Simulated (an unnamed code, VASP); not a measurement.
# Cross-check of S2O5F2 (P-42_1c) between VASP and the unnamed code, part 2 of 2

Aim: how closely do two programs agree when they are given the same cell, functional and k mesh? Of the first pair: The structure shown is the start of the unnamed-code relaxation below; VASP solves that cell, so the two are compared at the walk's first step.

VASP 6.6.1 and the unnamed code.

So far. Step 3 (VASP: single point, PBEsol, start cell, pair 1): The run ends at a pressure of 3.23 GPa, with forces up to 0.79 eV/Å.

### Step 4. Differences

Known differences besides the potentials themselves: the cutoff is 420 eV in the unnamed code and 520 eV in VASP (PREC = Accurate, projectors in real space); the unnamed code makes its cores anew for this functional, VASP keeps those of its PBE data sets. Total energies have different zeros and are not compared.

Forces on 10 of the 36 atoms, those with the largest forces and the largest differences (eV/Å; atoms numbered as in POSCAR):

```csv
atom,"unnamed code x, y, z","VASP x, y, z"
S1,"0.270, -0.758, -0.054","0.037, -0.323, -0.010"
S2,"-0.270, 0.758, -0.054","-0.037, 0.323, -0.010"
S3,"0.758, -0.270, -0.054","0.323, -0.037, -0.010"
O10,"-0.223, -0.768, 0.881","-0.153, -0.502, 0.591"
O11,"-0.768, -0.223, 0.881","-0.502, -0.153, 0.591"
O12,"-0.768, 0.223, -0.881","-0.502, 0.153, -0.591"
O13,"0.768, -0.223, -0.881","0.502, -0.153, -0.591"
O14,"-0.223, 0.768, -0.881","-0.153, 0.502, -0.591"
O15,"0.223, -0.768, -0.881","0.153, -0.502, -0.591"
O16,"0.768, 0.223, 0.881","0.502, 0.153, 0.591"
```

The forces differ by 204 meV/Å r.m.s., which is 60.9 % of the r.m.s. force of 0.335 eV/Å (both taken over all components).

### Step 5. The unnamed code: relaxation, PBEsol

This run makes the geometry at which the two programs are then compared. The cell compared in this pair holds 635.39 Å³, against 519.48 Å³ for the pair before.

The structure compared here is the end of the unnamed-code relaxation.

This is the run of step 2 again, met here at its other cell.

### Step 6. VASP: single point, PBEsol, relaxed cell, pair 2

The same cell, functional, mesh and smearing now go to VASP, with its own data sets.

INCAR

```
SYSTEM = S2O5F2
PREC = Accurate
ENCUT = 600
EDIFF = 1E-06
NELM = 120
ISMEAR = -1
SIGMA = 0.01
LREAL = Auto
ALGO = Normal
GGA = PS
NBANDS = 140
LORBIT = 11
LWAVE = .FALSE.
LCHARG = .FALSE.
ISIF = 2
LASPH = .TRUE.
GGA_COMPAT = .FALSE.
EFERMI = MIDGAP
KPAR = 4
```

POSCAR

```
S2O5F2
1.0
    7.9347016239      0.0000000000      0.0000000000
    0.0000000000      7.9347016239      0.0000000000
    0.0000000000      0.0000000000     10.0921016215
S O F
8 20 8
Direct
    0.5735317304      0.1654585322      0.6319829597
    0.4264682696      0.8345414678      0.6319829597
    0.3345414678      0.9264682696      0.1319829597
    0.8345414678      0.5735317304      0.3680170403
    0.1654585322      0.4264682696      0.3680170403
    0.9264682696      0.6654585322      0.8680170403
    0.0735317304      0.3345414678      0.8680170403
    0.6654585322      0.0735317304      0.1319829597
    0.5243243534      0.8013519062      0.5171440700
    0.3928211180      0.7174693300      0.7346139208
    0.2174693300      0.8928211180      0.2346139208
    0.7174693300      0.6071788820      0.2653860792
    0.2825306700      0.3928211180      0.2653860792
    0.8928211180      0.7825306700      0.7653860792
    0.1071788820      0.2174693300      0.7653860792
    0.7825306700      0.1071788820      0.2346139208
    0.5000000000      0.0000000000      0.2095498963
    0.0000000000      0.5000000000      0.7904501037
    0.0000000000      0.5000000000      0.2904501037
    0.5000000000      0.0000000000      0.7095498963
    0.6986480938      0.9756756466      0.0171440700
    0.4756756466      0.1986480938      0.5171440700
    0.0243243534      0.6986480938      0.9828559300
    0.1986480938      0.5243243534      0.4828559300
    0.8013519062      0.4756756466      0.4828559300
    0.3013519062      0.0243243534      0.0171440700
    0.9756756466      0.3013519062      0.9828559300
    0.6071788820      0.2825306700      0.7346139208
    0.5890997334      0.2444120223      0.0859156671
    0.2444120223      0.4109002666      0.9140843329
    0.7555879777      0.5890997334      0.9140843329
    0.0890997334      0.2555879777      0.4140843329
    0.9109002666      0.7444120223      0.4140843329
    0.4109002666      0.7555879777      0.0859156671
    0.2555879777      0.9109002666      0.5859156671
    0.7444120223      0.0890997334      0.5859156671
```

KPOINTS

```
Automatic mesh
0
Gamma
4 4 3
0 0 0
```

The projector-augmented-wave data sets are S, O and F (PBE family, release 64).

On the command line:

```console
$ mpirun -np 4 vasp_std
```

Numbers of over 12 decimals in the logs are rounded to 6 here.

Output:

```text
[banner, memory and clock lines left out]
running    4 mpi-ranks, on    1 nodes
[...]
[... a notice as in an earlier step ...]

 LDA part: xc-table for (Slater+PW92), standard interpolation
 POSCAR, INCAR and KPOINTS ok, starting setup
[...]
entering main loop
       N       E                     dE             d eps       ncg     rms          rms(c)
DAV:   1     0.194642281580E+04    0.19464E+04   -0.12654E+05  3416   0.163E+03
DAV:   2    -0.731623110370E+02   -0.20196E+04   -0.19748E+04  4112   0.370E+02
DAV:   3    -0.233255822963E+03   -0.16009E+03   -0.15903E+03  4008   0.113E+02
DAV:   4    -0.236143147521E+03   -0.28873E+01   -0.28640E+01  4112   0.158E+01
[...]
DAV:  13    -0.204907564957E+03   -0.33733E-04   -0.53950E-05  4016   0.241E-02    0.152E-02
DAV:  14    -0.204907570972E+03   -0.60154E-05   -0.76973E-06  3792   0.106E-02    0.538E-03
DAV:  15    -0.204907571621E+03   -0.64836E-06   -0.59188E-07  2344   0.350E-03
   1 F= -.20490757E+03 E0= -.20490757E+03  d E =0.000000E+00
```

From OUTCAR (step 6):

```text
  Total       -1.8644706     -1.8644706     -5.0504674      0.0000000      0.0000000      0.0000000
  in kB       -4.7013579     -4.7013579    -12.7350115      0.0000000      0.0000000      0.0000000
  external PRESSURE =      -7.3792424 kB  Pullay stress =       0.0000000 kB

 POSITION                                       TOTAL-FORCE (eV/Angst)
 -----------------------------------------------------------------------------------
      4.55080      1.31286      6.37804        -0.196591      0.344212      0.043054
      3.38390      6.62184      6.37804         0.196591     -0.344212      0.043054
      2.65449      7.35125      1.33199        -0.344212      0.196591      0.043054
      6.62184      4.55080      3.71407        -0.344212     -0.196591     -0.043054
      1.31286      3.38390      3.71407         0.344212      0.196591     -0.043054
      7.35125      5.28021      8.76012         0.196591      0.344212     -0.043054
      0.58345      2.65449      8.76012        -0.196591     -0.344212     -0.043054
      5.28021      0.58345      1.33199         0.344212     -0.196591      0.043054
      4.16036      6.35849      5.21907        -0.142339      0.057792      0.214333
      3.11692      5.69291      7.41380         0.049326      0.194143     -0.207756
      1.72555      7.08427      2.36775         0.194143      0.049326     -0.207756
      5.69291      4.81778      2.67830         0.194143     -0.049326      0.207756
      2.24180      3.11692      2.67830        -0.194143      0.049326      0.207756
      7.08427      6.20915      7.72435         0.049326     -0.194143      0.207756
[...]
-----------------------------------------------------------------------------------
    total drift:                                0.000000      0.000000      0.000000

  FREE ENERGIE OF THE ION-ELECTRON SYSTEM (eV)
  ---------------------------------------------------
  free  energy   TOTEN  =      -204.9075716206 eV

  energy  without entropy=     -204.9075716206  energy(sigma->0) =     -204.90757162

[... 1 part as in an earlier step ...]

[... 2 further parts left out ...]
[key lines of the parts left out:]
E-fermi :  -0.3688
```

The run ends at a pressure of -0.74 GPa, with forces up to 0.40 eV/Å.

### Step 7. Comparison

What differs besides the data sets and the points named for the pairs above, as far as they apply: the cutoff is 420 eV in the unnamed code and 600 eV in VASP (PREC = Accurate, projectors in real space); the unnamed code's pressure holds a Pulay correction, VASP's none. Total energies have different zeros and are not compared.

The two programs side by side:

```csv
quantity,unnamed code,VASP,difference
pressure (GPa),0.01,-0.74,+0.75
gap on the k mesh (eV),5.861,5.785,+0.075
```

Forces on 7 of the 36 atoms, those with the largest forces and the largest differences (eV/Å; atoms numbered as in POSCAR):

```csv
atom,"unnamed code x, y, z","VASP x, y, z"
S1,"0.002, -0.002, 0.001","-0.197, 0.344, 0.043"
S2,"-0.002, 0.002, 0.001","0.197, -0.344, 0.043"
S3,"0.002, -0.002, 0.001","-0.344, 0.197, 0.043"
S4,"0.002, 0.002, -0.001","-0.344, -0.197, -0.043"
S5,"-0.002, -0.002, -0.001","0.344, 0.197, -0.043"
S6,"-0.002, -0.002, -0.001","0.197, 0.344, -0.043"
S7,"0.002, 0.002, -0.001","-0.197, -0.344, -0.043"
```

The forces differ by 158 meV/Å r.m.s., where the r.m.s. force is 0.002 eV/Å in the unnamed code and 0.156 eV/Å in VASP: the atoms lie near their places of rest in the unnamed code, so a percentage would say little (all taken over all components). A gap on the mesh is an upper bound, since the band edges may lie between its points.

### Step 8. What came out

| Quantity | Value |
| --- | --- |
| r.m.s. force difference (single point, PBEsol, start cell, pair 1) | 61 % of the r.m.s. force |
| r.m.s. force difference (single point, PBEsol, relaxed cell, pair 2) | 158 meV/Å |
| difference in pressure (single point, PBEsol, relaxed cell, pair 2) | 0.75 GPa |
| difference in gap on the k mesh (single point, PBEsol, relaxed cell, pair 2) | 0.075 eV |

The r.m.s. force difference is 61 % of the r.m.s. force (single point, PBEsol, start cell, pair 1), beyond the 3 % picked in this series as the mark of a large difference. What causes the difference of the single point, PBEsol, start cell, pair 1 pair stays open here. What causes the difference of the single point, PBEsol, relaxed cell, pair 2 pair stays open here. Such differences can come from data sets, numerical settings and the points named under the comparisons, not from the functional's error against experiment.

[Lines on the potential files, build, host, timing and source positions are cut from VASP's logs without a mark.]

[Logs are printed without paths, hosts, clocks, repeated set-up lines and the standing remarks that a program may print on its own settings, such as how far it seeks lower states.]

[Hosts, paths, dates, database ids (printed as entryN), source tags and the programs' standing remarks are cut or masked in the printed files.]

[VASP runs that did not converge can be left out without a line of their own.]
